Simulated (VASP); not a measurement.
# MoSe2 with PBE + D3(BJ): from relaxation to properties, part 8 of 9

How well does PBE + D3(BJ) reproduce what experiment finds for MoSe2? The cell is relaxed first, and properties follow on it. The start is a cell from a database of measured crystal structures.

VASP 6.6.1, plane waves and PAW; the level of theory is named at each step.

Still holding for the runs below: Spin-orbit coupling is off here; it would split degenerate levels.

So far, gap on the k-mesh (eV): step 2 (relaxing cell and atoms (PBE + D3(BJ)), PBE with D3(BJ)) 0.822; step 8 (response to an electric field (PBE + D3(BJ)), PBE with D3(BJ)) 0.749; step 9 (independent-particle dielectric function (PBE + D3(BJ)), PBE with D3(BJ)) 0.752; step 10 (core levels (PBE + D3(BJ)), PBE with D3(BJ)) 0.822; step 12 (starting orbitals for the hybrid, PBE) 0.744.

The database entry behind the starting cell has ideal inner coordinates that were not refined, so it need not match the best structure at ambient conditions.

## 13. Bands along the symmetry lines (HSE06)

This step: HSE06; plane waves and PAW (Mo_sv, Se) (VASP 6.6.1).

HSE06 mixes in a quarter of exact exchange at short range, at far higher cost; in semiconductors this cures much of the gap error, while metals seldom gain.

Input file INCAR:

```
SYSTEM = MoSe2
PREC = Accurate
ENCUT = 400
EDIFF = 1E-06
NELM = 100
ISMEAR = 0
SIGMA = 0.05
LREAL = .FALSE.
ALGO = Normal
LHFCALC = .TRUE.
AEXX = 0.25
GGA = PE
HFSCREEN = 0.2
LASPH = .TRUE.
NBANDS = 32
PRECFOCK = Fast
LORBIT = 11
LWAVE = .FALSE.
LCHARG = .FALSE.
KPAR = 2
```

Input file POSCAR:

```
MoSe2
1.0
    3.2752663999      0.0000000000      0.0000000000
   -1.6376332000      2.8364639065      0.0000000000
    0.0000000000      0.0000000000     12.6966344002
Mo Se
2 4
Direct
    0.3333333333      0.6666666667      0.2500000000
    0.6666666667      0.3333333333      0.7500000000
    0.3333333333      0.6666666667      0.6180149227
    0.6666666667      0.3333333333      0.1180149227
    0.3333333333      0.6666666667      0.8819850773
    0.6666666667      0.3333333333      0.3819850773
```

Input file KPOINTS:

```
Automatic mesh
0
Gamma
5 5 1
0 0 0
```

Input file KPOINTS_OPT:

```
Line mode
6
Line-mode
Reciprocal
  0.00000000   0.00000000   0.00000000 GAMMA
  0.50000000   0.00000000   0.00000000 M

  0.50000000   0.00000000   0.00000000 M
  0.33333333   0.33333333   0.00000000 K

  0.33333333   0.33333333   0.00000000 K
  0.00000000   0.00000000   0.00000000 GAMMA

  0.00000000   0.00000000   0.00000000 GAMMA
  0.00000000   0.00000000   0.50000000 A

  0.00000000   0.00000000   0.50000000 A
  0.50000000   0.00000000   0.50000000 L

  0.50000000   0.00000000   0.50000000 L
  0.33333333   0.33333333   0.50000000 H

  0.33333333   0.33333333   0.50000000 H
  0.00000000   0.00000000   0.50000000 A

  0.50000000   0.00000000   0.50000000 L
  0.50000000   0.00000000   0.00000000 M

  0.33333333   0.33333333   0.00000000 K
  0.33333333   0.33333333   0.50000000 H
```

The projector-augmented-wave data sets are Mo_sv and Se (PBE family, release 64).

The run starts from files that an earlier step left in the folder.

The run is started by

```
$ mpirun -np 4 vasp_std
```

What it wrote:

```text
[banner, memory and clock lines left out]
running    4 mpi-ranks, on    1 nodes
 distrk:  each k-point on    2 cores,    2 groups
 distr:  one band on    1 cores,    2 groups

 POSCAR found type information on POSCAR MoSe
 POSCAR found :  2 types and       6 ions
 LDA part: xc-table for (Slater+PW92), standard interpolation
 found WAVECAR, reading the header
 POSCAR, INCAR and KPOINTS ok, starting setup
 FFT: planning ... GRIDC
 FFT: planning ... GRID_SOFT
 FFT: planning ... GRID
 reading WAVECAR
 the WAVECAR file was read successfully
 initial charge from wavefunction
 entering main loop
       N       E                     dE             d eps       ncg     rms          rms(c)
DAV:   1    -0.480685726787E+02   -0.48069E+02   -0.17202E+00   328   0.778E+00    0.403E+00
DAV:   2    -0.480153466636E+02    0.53226E-01   -0.22902E-01   328   0.352E+00    0.220E+00
DAV:   3    -0.480232961011E+02   -0.79494E-02   -0.28512E-02   352   0.841E-01    0.115E+00
DAV:   4    -0.480187544245E+02    0.45417E-02   -0.13487E-02   320   0.657E-01    0.607E-01
DAV:   5    -0.480192163356E+02   -0.46191E-03   -0.28061E-03   376   0.260E-01    0.318E-01
DAV:   6    -0.480190266239E+02    0.18971E-03   -0.94689E-04   360   0.188E-01    0.185E-01
DAV:   7    -0.480190376028E+02   -0.10979E-04   -0.79993E-05   368   0.597E-02    0.931E-02
DAV:   8    -0.480190301163E+02    0.74864E-05   -0.52696E-05   352   0.439E-02    0.452E-02
DAV:   9    -0.480190310646E+02   -0.94822E-06   -0.55758E-06   320   0.150E-02
   1 F= -.48019031E+02 E0= -.48019031E+02  d E =-.181847E-12
 Start KPOINTS_OPT (optional k-point list driver)
k-point batch [1-5\54]
       N       E                     dE             ncg
DAV:   1    -0.346030005311E+03   -0.34518E+04      360
DAV:   2    -0.274971036617E+04   -0.24037E+04      384
DAV:   3    -0.295313284168E+04   -0.20342E+03      368
DAV:   4    -0.296503877247E+04   -0.11906E+02      392
DAV:   5    -0.296588617500E+04   -0.84740E+00      360
DAV:   6    -0.296595957532E+04   -0.73400E-01      392
DAV:   7    -0.296596705630E+04   -0.74810E-02      368
DAV:   8    -0.296596789238E+04   -0.83608E-03      312
DAV:   9    -0.296596799259E+04   -0.10022E-03      312
DAV:  10    -0.296596800545E+04   -0.12860E-04      264
DAV:  11    -0.296596800719E+04   -0.17333E-05      240
DAV:  12    -0.296596800744E+04   -0.25069E-06      216
[...]
k-point batch [51-54\54]
       N       E                     dE             ncg
DAV:   1     0.132285312623E+04   -0.78708E+04      312
DAV:   2    -0.434724738045E+03   -0.17576E+04      288
DAV:   3    -0.588101917008E+03   -0.15338E+03      304
DAV:   4    -0.598192113147E+03   -0.10090E+02      304
DAV:   5    -0.598702504848E+03   -0.51039E+00      288
DAV:   6    -0.598737035919E+03   -0.34531E-01      288
DAV:   7    -0.598740064111E+03   -0.30282E-02      256
DAV:   8    -0.598740354038E+03   -0.28993E-03      264
DAV:   9    -0.598740382146E+03   -0.28107E-04      192
DAV:  10    -0.598740384876E+03   -0.27303E-05      192
DAV:  11    -0.598740385146E+03   -0.27046E-06      160
```

It took 25 min on 4 MPI ranks of Intel Xeon Platinum 8488C (Sapphire Rapids), shared host; peak memory 1.2 GiB.

From OUTCAR (step 13):

```text
   k-points           NKPTS =      5   k-points in BZ     NKDIM =     25   number of bands    NBANDS=     32

   NELECT =      52.0000    total number of electrons

  exchange ACFDT corr.  =         0.00000000  see jH, gK, PRB 81, 115126

 E-fermi :   6.6400

 k-point     1 :       0.0000    0.0000    0.0000
  band No.  band energies     occupation
    ...
     22       4.7640      2.00000
     23       4.7640      2.00000
     24       5.0584      2.00000
     25       5.5593      2.00000
     26       6.4026      2.00000
     27       9.5201      0.00000
     28       9.5201      0.00000
     29       9.6190      0.00000
     30       9.6190      0.00000
     31       9.6539      0.00000
    ...

 POSITION                                       TOTAL-FORCE (eV/Angst)
 -----------------------------------------------------------------------------------
     -0.00000      1.89098      3.17416        -0.000000      0.000000     -0.000000
      1.63763      0.94549      9.52248         0.000000      0.000000     -0.000000
     -0.00000      1.89098      7.84671        -0.000000     -0.000000      0.638309
      1.63763      0.94549      1.49839         0.000000     -0.000000      0.638309
     -0.00000      1.89098     11.19824        -0.000000     -0.000000     -0.638309
      1.63763      0.94549      4.84992        -0.000000     -0.000000     -0.638309
 -----------------------------------------------------------------------------------
    total drift:                               -0.000000     -0.000000     -0.000003

  FREE ENERGIE OF THE ION-ELECTRON SYSTEM (eV)
  ---------------------------------------------------
  free  energy   TOTEN  =       -48.0190310646 eV

  energy  without entropy=      -48.0190310646  energy(sigma->0) =      -48.01903106

[... 8 parts as in an earlier step ...]

[... 7 further parts left out ...]
```

The k-mesh is coarse for exact exchange; levels may shift by about 0.1 eV on a finer one. The PAW data sets were made with PBE, which is usual practice but a small mismatch for other functionals.

Numbers from this step:

```
SCF cycles                        : 9
free energy (TOTEN)               : -48.02 eV
Fermi energy                      : 6.64 eV
least gap on mesh and path        : 1.236 eV
least direct gap on mesh and path : 1.930 eV
least direct gap at k             : 0.3333, 0.3333, 0
```

Electronic bands along the path, in eV, zero at the valence-band top; v1 is the highest filled band, c1 the lowest empty one:

| point | v4 | v3 | v2 | v1 | c1 | c2 | c3 | c4 |
| --- | --- | --- | --- | --- | --- | --- | --- | --- |
| Γ | -1.64 | -1.34 | -0.84 | 0.00 | 3.12 | 3.14 | 3.22 | 3.25 |
| 0.40 of the way | -2.08 | -1.35 | -1.18 | -1.04 | 1.88 | 2.49 | 2.54 | 2.68 |
| M | -1.44 | -1.39 | -1.30 | -1.04 | 2.13 | 2.20 | 2.40 | 2.83 |
| 0.40 of the way | -2.46 | -2.39 | -0.96 | -0.69 | 2.02 | 2.21 | 2.59 | 2.97 |
| K | -2.74 | -2.74 | -0.57 | -0.30 | 1.63 | 1.63 | 2.09 | 3.35 |
| 0.60 of the way | -1.67 | -1.36 | -1.19 | -1.19 | 1.54 | 2.30 | 2.38 | 2.48 |
| Γ | -1.64 | -1.34 | -0.84 | 0.00 | 3.12 | 3.14 | 3.22 | 3.23 |
| 0.40 of the way | -1.65 | -1.65 | -0.59 | -0.03 | 3.12 | 3.12 | 3.18 | 3.20 |
| A | -1.68 | -1.68 | -0.20 | -0.20 | 3.13 | 3.13 | 3.14 | 3.17 |
| 0.40 of the way | -1.89 | -1.89 | -1.04 | -1.04 | 2.19 | 2.19 | 2.65 | 2.65 |
| L | -1.35 | -1.35 | -1.21 | -1.21 | 2.16 | 2.16 | 2.64 | 2.64 |
| 0.40 of the way | -2.54 | -2.54 | -0.81 | -0.81 | 2.11 | 2.11 | 2.74 | 2.74 |
| H | -3.02 | -3.02 | -0.45 | -0.45 | 1.64 | 1.64 | 2.69 | 2.69 |
| 0.40 of the way | -2.00 | -2.00 | -1.20 | -1.20 | 1.66 | 1.66 | 2.50 | 2.50 |
| A | -1.68 | -1.68 | -0.20 | -0.20 | 3.13 | 3.13 | 3.14 | 3.20 |
| jump to L | -1.35 | -1.35 | -1.21 | -1.21 | 2.16 | 2.16 | 2.64 | 2.64 |
| 0.60 of the way | -1.42 | -1.35 | -1.31 | -1.07 | 2.13 | 2.19 | 2.45 | 2.80 |
| M | -1.44 | -1.39 | -1.30 | -1.04 | 2.13 | 2.20 | 2.40 | 2.83 |
| jump to K | -2.74 | -2.74 | -0.57 | -0.30 | 1.63 | 1.63 | 2.09 | 3.35 |
| 0.60 of the way | -2.89 | -2.89 | -0.52 | -0.37 | 1.64 | 1.64 | 2.33 | 3.10 |
| H | -3.02 | -3.02 | -0.45 | -0.45 | 1.64 | 1.64 | 2.69 | 2.69 |

Of the projections kept (Mo, Se), the largest for each band there; the rest of the weight can lie on other orbitals:

| point | v4 | v3 | v2 | v1 | c1 | c2 | c3 | c4 |
| --- | --- | --- | --- | --- | --- | --- | --- | --- |
| Γ | Mo 0.65 | Mo 0.86 | Se 0.94 | Mo 0.71 | Se 0.57 | Se 0.58 | Se 0.61 | Se 0.64 |
| M | Mo 0.64 | Se 0.85 | Mo 0.75 | Se 0.82 | Mo 0.96 | Mo 0.94 | Mo 0.91 | Mo 0.90 |
| K | Se 0.65 | Se 0.65 | Mo 0.87 | Mo 0.83 | Mo 0.92 | Mo 0.92 | Mo 0.76 | Mo 0.80 |
| Γ | Mo 0.65 | Mo 0.86 | Se 0.94 | Mo 0.71 | Se 0.57 | Se 0.58 | Se 0.61 | Se 0.61 |
| A | Mo 0.64 | Mo 0.64 | Mo 0.62 | Mo 0.62 | Se 0.59 | Se 0.59 | Se 0.59 | Se 0.59 |
| L | Mo 0.70 | Mo 0.70 | Se 0.83 | Se 0.83 | Mo 0.95 | Mo 0.95 | Mo 0.90 | Mo 0.90 |

Force by atom:

| atom | x (eV/Å) | y (eV/Å) | z (eV/Å) | size |
| --- | --- | --- | --- | --- |
| Mo1 | 0.000 | 0.000 | 0.000 | 0.000 |
| Mo2 | 0.000 | 0.000 | 0.000 | 0.000 |
| Se3 | 0.000 | 0.000 | 0.638 | 0.638 |
| Se4 | 0.000 | 0.000 | 0.638 | 0.638 |
| Se5 | 0.000 | 0.000 | -0.638 | 0.638 |
| Se6 | 0.000 | 0.000 | -0.638 | 0.638 |

The gap moves by +0.52 eV against PBE with D3(BJ), which ran on another mesh.

[end of part 8 of 9]

[Lines on the potential files, build, host, timing and source positions are cut from VASP's logs without a mark.]

[Logs are printed without paths, hosts, clocks, repeated set-up lines and the standing remarks that a program may print on its own settings, such as how far it seeks lower states.]

[Hosts, paths, dates, database ids (printed as entryN), source tags and the programs' standing remarks are cut or masked in the printed files.]

[A measured line is paired with the nearest computed mode of its activity, which favours agreement.]

[In band tables of VASP the shares of atoms and orbitals are scaled to a sum of 1 inside the atoms' spheres.]
